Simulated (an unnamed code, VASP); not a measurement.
**Cross-check of LiAl3 (Pm-3m) between VASP and the unnamed code**

One calculation is typed for both programs; each brings its own data sets. How far apart do they land? The cell is taken from a series of runs on this material, whose earlier steps may have relaxed, scaled, displaced or heated it; both programs get it as it stands.

Calculated with the unnamed code; plane waves, with VASP 6.6.1 beside it; PBE.

## (1) The starting structure

The structure is cubic, space group Pm-3m (No. 221). Conventional cell: a = 3.996 Å, b = 3.996 Å, c = 3.996 Å, α = 90.00°, β = 90.00°, γ = 90.00°. Nearest to Li lie 12 Al at 2.83 Å. Nearest to Al lie 8 Al at 2.83 Å and 4 Li at 2.83 Å. Farther neighbours are not listed.

Structure file:

```
Li Al
1.0
     3.99584    0.00000    0.00000
     0.00000    3.99584    0.00000
     0.00000    0.00000    3.99584
Li Al
1 3
Direct
  0.00000 0.00000 0.00000
  0.50000 0.50000 0.00000
  0.50000 0.00000 0.50000
  0.00000 0.50000 0.50000
```

## (2) VASP: relaxation of cell and atoms, PBE

The relaxed volume is the usual yardstick between codes: in a stiff, nearly cubic crystal its relative difference is about their pressure difference at one cell divided by the bulk modulus.

Lines of VASP's logs that name or quote its potential files are left out.

File INCAR:

```
SYSTEM = LiAl3
ALGO     = Normal         ! electronic algorithm
EDIFF    = 1E-6           ! SCF threshold, eV
EDIFFG   = -0.01          ! ionic threshold
ENCUT    = 600            ! plane-wave cutoff, eV
GGA      = PE             ! functional
IBRION   = 2              ! ionic algorithm
ISIF     = 3              ! what is computed and relaxed
ISMEAR   = -1             ! smearing method
LASPH    = .True.         ! aspherical terms in the spheres
LCHARG   = .False.        ! write CHGCAR
LREAL    = .False.        ! projectors in reciprocal space
LWAVE    = .False.        ! write WAVECAR
NELM     = 80             ! most SCF steps
NSW      = 80             ! ionic steps
PREC     = Accurate       ! precision mode
SIGMA    = 0.05           ! smearing width, eV
```

File POSCAR:

```
LiAl3
1.0
    3.9958370000      0.0000000000      0.0000000000
    0.0000000000      3.9958370000      0.0000000000
    0.0000000000      0.0000000000      3.9958370000
Li Al
1 3
Direct
    0.0000000000      0.0000000000      0.0000000000
    0.5000000000      0.5000000000      0.0000000000
    0.5000000000      0.0000000000      0.5000000000
    0.0000000000      0.5000000000      0.5000000000
```

File KPOINTS:

```
k-points
0
Gamma
  10 10 10
  0 0 0
```

PAW data sets: Li_sv and Al (PBE family, release 64).

On the command line:

```
> mpirun -np 1 vasp_std > vasp.out
```

Numbers of over 12 decimals in the logs are rounded to 6 here.

The log of the run:

```text
[banner, memory and clock lines left out]
POSCAR found type information on POSCAR LiAl
 POSCAR found :  2 types and       4 ions
 LDA part: xc-table for (Slater+PW92), standard interpolation
 POSCAR, INCAR and KPOINTS ok, starting setup
 FFT: planning ... GRIDC
 FFT: planning ... GRID_SOFT
 FFT: planning ... GRID
 WAVECAR not read
 entering main loop
N       E                     dE             d eps       ncg     rms          rms(c)
DAV:   1     0.143846067690E+02    0.14385E+02   -0.45612E+03  1120   0.113E+03
DAV:   2    -0.124003981820E+02   -0.26785E+02   -0.25519E+02  1458   0.140E+02
DAV:   3    -0.135519470292E+02   -0.11515E+01   -0.11168E+01  1562   0.231E+01
DAV:   4    -0.136012905655E+02   -0.49344E-01   -0.49176E-01  1540   0.490E+00
DAV:   5    -0.136028663688E+02   -0.15758E-02   -0.15753E-02  1490   0.783E-01    0.228E+00
DAV:   6    -0.135607193611E+02    0.42147E-01   -0.12076E-02  1338   0.666E-01    0.133E+00
DAV:   7    -0.135326453351E+02    0.28074E-01   -0.24752E-02  1310   0.929E-01    0.224E-01
DAV:   8    -0.135324799063E+02    0.16543E-03   -0.78308E-04  1508   0.226E-01    0.345E-02
DAV:   9    -0.135324722958E+02    0.76105E-05   -0.39397E-05  1434   0.470E-02    0.236E-02
DAV:  10    -0.135324714749E+02    0.82090E-06   -0.39456E-06  1316   0.133E-02
   1 F= -.13532471E+02 E0= -.13525233E+02  d E =-.135325E+02
       N       E                     dE             d eps       ncg     rms          rms(c)
DAV:   1    -0.135402710281E+02   -0.77987E-02   -0.92444E-02  1526   0.257E+00    0.417E-01
DAV:   2    -0.135393576824E+02    0.91335E-03   -0.42636E-03  1314   0.524E-01    0.252E-01
DAV:   3    -0.135386305797E+02    0.72710E-03   -0.94864E-04  1890   0.193E-01    0.332E-02
DAV:   4    -0.135386291880E+02    0.13918E-05   -0.59319E-05  1310   0.671E-02    0.199E-02
DAV:   5    -0.135386258670E+02    0.33209E-05   -0.48020E-06  1552   0.160E-02    0.335E-03
DAV:   6    -0.135386256562E+02    0.21084E-06   -0.48649E-07   628   0.579E-03
   2 F= -.13538626E+02 E0= -.13531400E+02  d E =-.615418E-02
[... lines that VASP prints between these steps are left out, but for these:]
 reached required accuracy - stopping structural energy minimisation
```

Parts of OUTCAR (step 2):

```text
 ion  position               nearest neighbor table
   1  0.000  0.000  0.000-   2 2.83   3 2.83   4 2.83   3 2.83   4 2.83   2 2.83   4 2.83   4 2.83
                             2 2.83   3 2.83   3 2.83   2 2.83
   2  0.500  0.500  0.000-   1 2.83   3 2.83   4 2.83   3 2.83   4 2.83   1 2.83   3 2.83   3 2.83
                             1 2.83   4 2.83   4 2.83   1 2.83
   3  0.500  0.000  0.500-   1 2.83   2 2.83   4 2.83   1 2.83   2 2.83   2 2.83   4 2.83   2 2.83
                             1 2.83   4 2.83   1 2.83   4 2.83
   4  0.000  0.500  0.500-   1 2.83   2 2.83   3 2.83   1 2.83   2 2.83   1 2.83   3 2.83   1 2.83
                             2 2.83   3 2.83   2 2.83   3 2.83

----------------------------------------------------------------------------------------

  volume of cell :      63.8004

  direct lattice vectors                    reciprocal lattice vectors
     3.995837000  0.000000000  0.000000000     0.250260459  0.000000000  0.000000000
     0.000000000  3.995837000  0.000000000     0.000000000  0.250260459  0.000000000
     0.000000000  0.000000000  3.995837000     0.000000000  0.000000000  0.250260459

 Following reciprocal coordinates:
            Coordinates               Weight
  0.000000  0.000000  0.000000      1.000000
  0.100000  0.000000  0.000000      6.000000
  0.200000  0.000000  0.000000      6.000000
  0.300000  0.000000  0.000000      6.000000
  0.400000  0.000000  0.000000      6.000000
  0.500000  0.000000  0.000000      3.000000
  0.100000  0.100000  0.000000     12.000000
  0.200000  0.100000  0.000000     24.000000
  0.300000  0.100000  0.000000     24.000000
  0.400000  0.100000  0.000000     24.000000
  0.500000  0.100000  0.000000     12.000000
  0.200000  0.200000  0.000000     12.000000
  0.300000  0.200000  0.000000     24.000000
  0.400000  0.200000  0.000000     24.000000
[...]
1     -39.7551      2.00000
      2      -3.3775      2.00000
      3       3.3418      2.00000
      4       3.6934      2.00000
      5       4.5784      2.00000
      6       6.1831      1.95056
      7       7.0342      0.00000
      8       8.2741      0.00000
      9      10.3338      0.00000
     10      11.2570      0.00000

 k-point     8 :       0.2000    0.1000    0.0000
  band No.  band energies     occupation
      1     -39.7551      2.00000
      2      -3.1304      2.00000
      3       2.1559      2.00000
      4       3.8018      2.00000
      5       4.8263      2.00000
      6       6.4732      0.21326
      7       7.7042      0.00000
      8       8.9758      0.00000
      9       9.5320      0.00000
     10       9.9927      0.00000

 k-point     9 :       0.3000    0.1000    0.0000
  band No.  band energies     occupation
      1     -39.7550      2.00000
      2      -2.7308      2.00000
      3       0.9573      2.00000
      4       4.1935      2.00000
      5       5.2343      2.00000
      6       6.7677      0.00066
      7       7.7880      0.00000
      8       8.1588      0.00000
      9       8.7457      0.00000
     10      10.4735      0.00000

 k-point    10 :       0.4000    0.1000    0.0000
  band No.  band energies     occupation
      1     -39.7549      2.00000
      2      -2.2249      2.00000
      3      -0.0382      2.00000
      4       4.7141      2.00000
      5       5.7790      1.99998
      6       6.5168      0.09497
      7       7.6017      0.00000
      8       7.6938      0.00000
      9       8.3161      0.00000
     10       9.5360      0.00000

 [... further k-points ...]

------------------------ aborting loop because EDIFF is reached ----------------------------------------

  FORCE on cell =-STRESS in cart. coord.  units (eV):
  Direction    XX          YY          ZZ          XY          YZ          ZX
  --------------------------------------------------------------------------------------
  augment    14.30831    14.30831    14.30831     0.00000    -0.00000     0.00000
  -------------------------------------------------------------------------------------
  Total        0.0165243      0.0165243      0.0165243      0.0000000      0.0000000     -0.0000000
  in kB        0.4063866      0.4063866      0.4063866      0.0000000      0.0000000     -0.0000000
  external PRESSURE =       0.4063866 kB  Pullay stress =       0.0000000 kB

 VOLUME and BASIS-vectors are now :
 -----------------------------------------------------------------------------
  energy-cutoff  :      600.00
  volume of cell :       65.15
      direct lattice vectors                 reciprocal lattice vectors
     4.023752762 -0.000000000  0.000000000     0.248524216 -0.000000000  0.000000000
     0.000000000  4.023752762  0.000000000     0.000000000  0.248524216  0.000000000
    -0.000000000 -0.000000000  4.023752762    -0.000000000 -0.000000000  0.248524216

 POSITION                                       TOTAL-FORCE (eV/Angst)
 -----------------------------------------------------------------------------------
      0.00000      0.00000      0.00000         0.000000      0.000000      0.000000
      2.01188      2.01188      0.00000        -0.000000     -0.000000      0.000000
      2.01188     -0.00000      2.01188         0.000000      0.000000      0.000000
     -0.00000      2.01188      2.01188         0.000000      0.000000      0.000000
 -----------------------------------------------------------------------------------
    total drift:                               -0.000000     -0.000000     -0.000000

  FREE ENERGIE OF THE ION-ELECTRON SYSTEM (eV)
  ---------------------------------------------------
  free  energy   TOTEN  =       -13.5386256562 eV

  energy  without entropy=      -13.5241748238  energy(sigma->0) =      -13.53140024

 reached required accuracy - stopping structural energy minimisation

[... 14 further parts left out ...]
```

CONTCAR:

```
LiAl3
   1.00000000000000
     4.0237527624282947   -0.0000000000000000    0.0000000000000000
     0.0000000000000000    4.0237527624282947    0.0000000000000000
    -0.0000000000000000   -0.0000000000000000    4.0237527624282947
  Li              Al
     1     3
Direct
     0.0000000000000000    0.0000000000000000    0.0000000000000000
     0.5000000000000000    0.5000000000000000    0.0000000000000000
     0.5000000000000000    0.0000000000000000    0.5000000000000000
     0.0000000000000000    0.5000000000000000    0.5000000000000000
```

## (3) the unnamed code: relaxation of cell and atoms, PBE

The unnamed code runs on its default PAW (the set named soft_2) files.

The same cell, functional, mesh and smearing now go to the unnamed code.

File input.yaml:

```yaml
crystal:
  lattice:
    - [3.995837, 0.0, 0.0]
    - [0.0, 3.995837, 0.0]
    - [0.0, 0.0, 3.995837]
  atoms:
    - { symbol: Li, position: [0.0, 0.0, 0.0] }
    - { symbol: Al, position: [0.5, 0.5, 0.0] }
    - { symbol: Al, position: [0.5, 0.0, 0.5] }
    - { symbol: Al, position: [0.0, 0.5, 0.5] }
basis:
  ecutwfc: 420
  xc_grid: 2
hamiltonian:
  xc: pbe
kpoints:
  mp_grid: { grid: [10, 10, 10] }
scf:
  occupations: { method: fermi_dirac, width: 0.05 }
  max_iter: 150
output:
  forces: true
  stress: true
relax:
  f_tol: 0.01
  max_steps: 60
  cell: {}
checkpoint:
  write: "../pbe.run"
  compress: false
  write_wavefunctions: false
  write_every: 100000
```

On the command line:

```
> dft run input.yaml --threads 1 --pin off --max-ram 2355MiB --backend cpu --events-out ev --progress --plain --runs-dir out
```

The log of the run:

```text
Engine: dft, aarch64-unknown-linux-gnu
Pseudopotentials: kind: paw
Pseudopotential: Li, paw, valence charge 3, recommended cutoff 420 eV (normal), Li.paw
Pseudopotential: Al, paw, valence charge 3, recommended cutoff 420 eV (normal), Al.paw
Functional definition: PBE
  parameter kappa = 0.804
  parameter beta = 0.066725
  exchange = pbe_x(kappa = kappa, mu = beta*pi^2/3)
  correlation = pbe_c(beta = beta)
Crystal: 4 atoms, lattice volume = 63.800 Å³
Basis set: ecut = 420 eV, 1237 PW (Γ), exchange–correlation on 54×54×54 points (8 copies of the dense FFT grid, shifted against one another)
Bands: 10, of which v1, the nominal top of the filled ones, is band 6 counted from 1 (5 counted from 0)
Symmetry: 48 space group operations
Space group: Pm-3m (ITA 221), of the structure as read, at distance tolerance 4.0e-5 Å
k-points: 56 of 1000
Non-local potential: Li, projectors of the file, l = 0: 3, l = 1: 2, l = 2: 1
Non-local potential: Al, projectors of the file, l = 0: 2, l = 1: 2, l = 2: 1
PAW form: soft (Blöchl's): semilocal exchange-correlation on the pseudo side does not see the compensation charge
PAW one-centre angular grid: Li, 110 points (default); XC on 64 Gauss nodes
PAW one-centre angular grid: Al, 110 points (default); XC on 64 Gauss nodes
Initial density: superposition of atomic densities (neutral atoms: chi_scale 0, normalization atom), corrected by the library's trained network
Initial wavefunctions: pseudopotential atomic-orbital guess
Functional: x = pbe(κ = 0.804, μ = 0.219515), c = pbe(β = 0.066725)
SCF iter   1: F=—  HF=-1817.578702 eV  |F-HF|=—  |Δ(HF+E_count)|=         —  Δρ=9.84e-4  dr2=7.24e-4  ethr=1.77e-3  ⟨swp⟩=6.1  Hψ=4365  notcnv=0
preconditioner: auto → none  [metal: Δε(μ)=0.069 eV  Ē_g=6.728 eV  σ=0.050 eV  W_gap=0.32  n_scr=6 (ndim 8)  ℏωp=14.7 eV  f_vac=0.000  D(μ)=1.75/eV (n_scr^D=18)  sad-step TF]
SCF iter   2: F=—  HF=-1817.578626 eV  |F-HF|=—  |Δ(HF+E_count)|=   7.52e-5  Δρ=6.51e-4  dr2=3.38e-4  ethr=6.04e-6  ⟨swp⟩=1.2  Hψ=1027  notcnv=0
SCF iter   3: F=—  HF=-1817.578622 eV  |F-HF|=—  |Δ(HF+E_count)|=   4.64e-6  Δρ=4.29e-5  dr2=1.66e-6  ethr=2.82e-6  ⟨swp⟩=2.1  Hψ=825  notcnv=0
SCF iter   4: F=—  HF=-1817.578615 eV  |F-HF|=—  |Δ(HF+E_count)|=   6.31e-6  Δρ=8.35e-6  dr2=5.71e-8  ethr=1.38e-8  ⟨swp⟩=2.0  Hψ=896  notcnv=0
iter 5 did not close the SCF: its close was put off for the readings that it lacked (scf_convergence_deferred on its scf_iter line)
SCF iter   5: F=-1817.578615 eV  HF=-1817.578615 eV  |F-HF|=3.52e-10  |Δ(HF+E_count)|=   1.07e-8  Δρ=1.71e-6  dr2=2.49e-9  ethr=4.76e-10  ⟨swp⟩=2.4  Hψ=850  notcnv=0
SCF iter   6: F=-1817.578615 eV  HF=-1817.578615 eV  |F-HF|=3.00e-11  |Δ(HF+E_count)|=  3.22e-10  Δρ=2.23e-7  dr2=1.92e-11  ethr=2.07e-11  ⟨swp⟩=1.4  Hψ=1631  notcnv=0
SCF 1 converged in 6 iterations: F = -1817.578615 eV  dr2 = 1.92e-11
  greatest PAW one-centre occupation: 1.000 electrons in one spin orbital (limit 2), on the Li atom at site 0 (counted from 0), in its partial waves of l = 0
relax step   1: F+E_penalty+E_count = -1817.57861546 eV  Δ(F+E_penalty+E_count) = +0.000e0 eV  max|allowed force component| = 4.643e-31 eV/Å  Δτ_max = 0.0000 Å  P = +1.522 GPa  Ω = 63.800 Å³  (6 SCF iters, dr2 threshold 1.00e-7 eV, accepted)
[...]
relax step   2: F+E_penalty+E_count = -1817.58413268 eV  Δ(F+E_penalty+E_count) = -5.517e-3 eV  max|allowed force component| = 4.561e-31 eV/Å  Δτ_max = 0.0000 Å  P = -0.413 GPa  Ω = 65.664 Å³  energy of the carried Pulay correction = -6.430e-4 eV  (3 SCF iters, dr2 threshold 4.00e-7 eV, accepted)
[...]
relax step   3: F+E_penalty+E_count = -1817.58481928 eV  Δ(F+E_penalty+E_count) = -6.866e-4 eV  max|allowed force component| = 1.356e-31 eV/Å  Δτ_max = 0.0000 Å  P = -0.016 GPa  Ω = 65.257 Å³  energy of the carried Pulay correction = -5.041e-4 eV  (3 SCF iters, dr2 threshold 4.00e-7 eV, accepted)
[...]
relax step   4: F+E_penalty+E_count = -1817.58540452 eV  Δ(F+E_penalty+E_count) = -5.852e-4 eV  max|allowed force component| = 1.438e-31 eV/Å  Δτ_max = 0.0000 Å  P = -0.001 GPa  Ω = 65.257 Å³  stress off target by 1.15e-3 GPa  SCF on the basis re-selected at this cell (its energy is not comparable with the rows above)  (5 SCF iters)
basis re-selected at this cell: Δ(F+E_penalty+E_count) = -5.852e-4 eV, ΔP = +0.015 GPa vs the last step (what re-selecting the basis moved, of the pressure what is left beyond the Pulay correction that the steps carried, after the strain that the cell walked since its last selection, with what the two solves' SCF thresholds leave and, on support functions, any second-order correction that the steps lacked; it is no m [...]
SCF converged after 5 iterations
Free energy (F): -1817.585405 eV
Harris-Foulkes:  -1817.585405 eV  (|F-HF|=6.76e-10)
Internal energy: -1817.570997 eV  (E = F + TS)
E sigma→0 (E₀):  -1817.578201 eV
Entropy (-TS):   -0.014408 eV (-3.602 meV/atom)
Fermi energy:    6.430710 eV
--- Per-component energies (eV) ---
  E_band       = -55.208795
  E_kinetic    = 88.592213
  E_local      = -95.433420  (includes V_loc(G=0)·N_el)
  E_nonlocal   = -1.667011
  E_hartree    = 38.312511
  E_xc         = -128.992211
  E_vxc        = -99.477399  (∫ρ·V_xc dr)
  E_paw        = -1423.210615  (= ΣΔE_a)
  E_vpaw       = -23.848205  (= ΣTr[D̂ρ^β])
  E_aug_tail   = 0.000008  (compensation charges beyond the density's cutoff)
  E_ewald      = -295.172473
  E_smearing   = -0.014408  (= −TS)
  E_closure    = 0.000000  (closes the sum)
  Σ components = -1817.585405   (vs F -1817.585405, Δ=0.00e0)
--- Forces (eV/Å), atoms counted from 1 ---
  atom   1  Li     0.00000000     0.00000000     0.00000000
  atom   2  Al     0.00000000     0.00000000    -0.00000000
  atom   3  Al    -0.00000000     0.00000000    -0.00000000
  atom   4  Al     0.00000000    -0.00000000    -0.00000000
  max |Σ_I F_I| component: 1.48e-31 eV/Å
--- Stress (GPa, compression-positive) ---
       -0.001152       0.000000       0.000000
        0.000000      -0.001152       0.000000
        0.000000       0.000000      -0.001152
  P = ⅓ Tr σ = -0.0012 GPa (-0.012 kbar)
--- Relaxed structure (3 steps of the walk, 3 accepted, 1 SCFs on fresh bases) ---
  F+E_penalty+E_count = -1817.58540452 eV   max|allowed force component| = 1.438e-31 eV/Å   (the final SCF, on the basis selected at the relaxed cell)
  cell:  # Å, volume = 65.2566 Å³
    - [4.026009, 0, 0.0]
    - [0, 4.026009, 0.0]
    - [0.0, 0.0, 4.026009]
  atoms:
    - { symbol: Li, position: [0, 0, 0] }
    - { symbol: Al, position: [0.5, 0.5, 0] }
    - { symbol: Al, position: [0.5, 0, 0.5] }
    - { symbol: Al, position: [0, 0.5, 0.5] }
```

Elapsed: 11 s, on 1 thread of Arm Neoverse V1, shared host.

## (4) Side by side

Known differences besides the potentials themselves: the cutoff is 420 eV in the unnamed code and 600 eV in VASP; the unnamed code adds a Pulay correction to the stress that steers its cell, VASP none. Total energies have different zeros and are not compared.

Both answers:

```csv
quantity,unnamed code,VASP,difference
volume (Å³),65.26,65.15,+0.17 %
"edge a after relaxation, in the typed setting (Å)",4.026,4.024,+0.05 %
```

## (5) Results

```yaml
difference_in_volume_relaxation_of_cell_and_atoms_pbe: 0.17 %
```

**Reading.** The difference in volume is 0.17 % (relaxation of cell and atoms, PBE), within the 1.2 % picked in this series as the mark of a large difference, as far as the stopping tolerances let one tell. How closely two codes agree says nothing of how well the functional describes the real material.

[Lines on the potential files, build, host, timing and source positions are cut from VASP's logs without a mark.]

[Logs are printed without paths, hosts, clocks, repeated set-up lines and the standing remarks that a program may print on its own settings, such as how far it seeks lower states.]

[Hosts, paths, dates, database ids (printed as entryN), source tags and the programs' standing remarks are cut or masked in the printed files.]

[VASP runs that did not converge can be left out without a line of their own.]
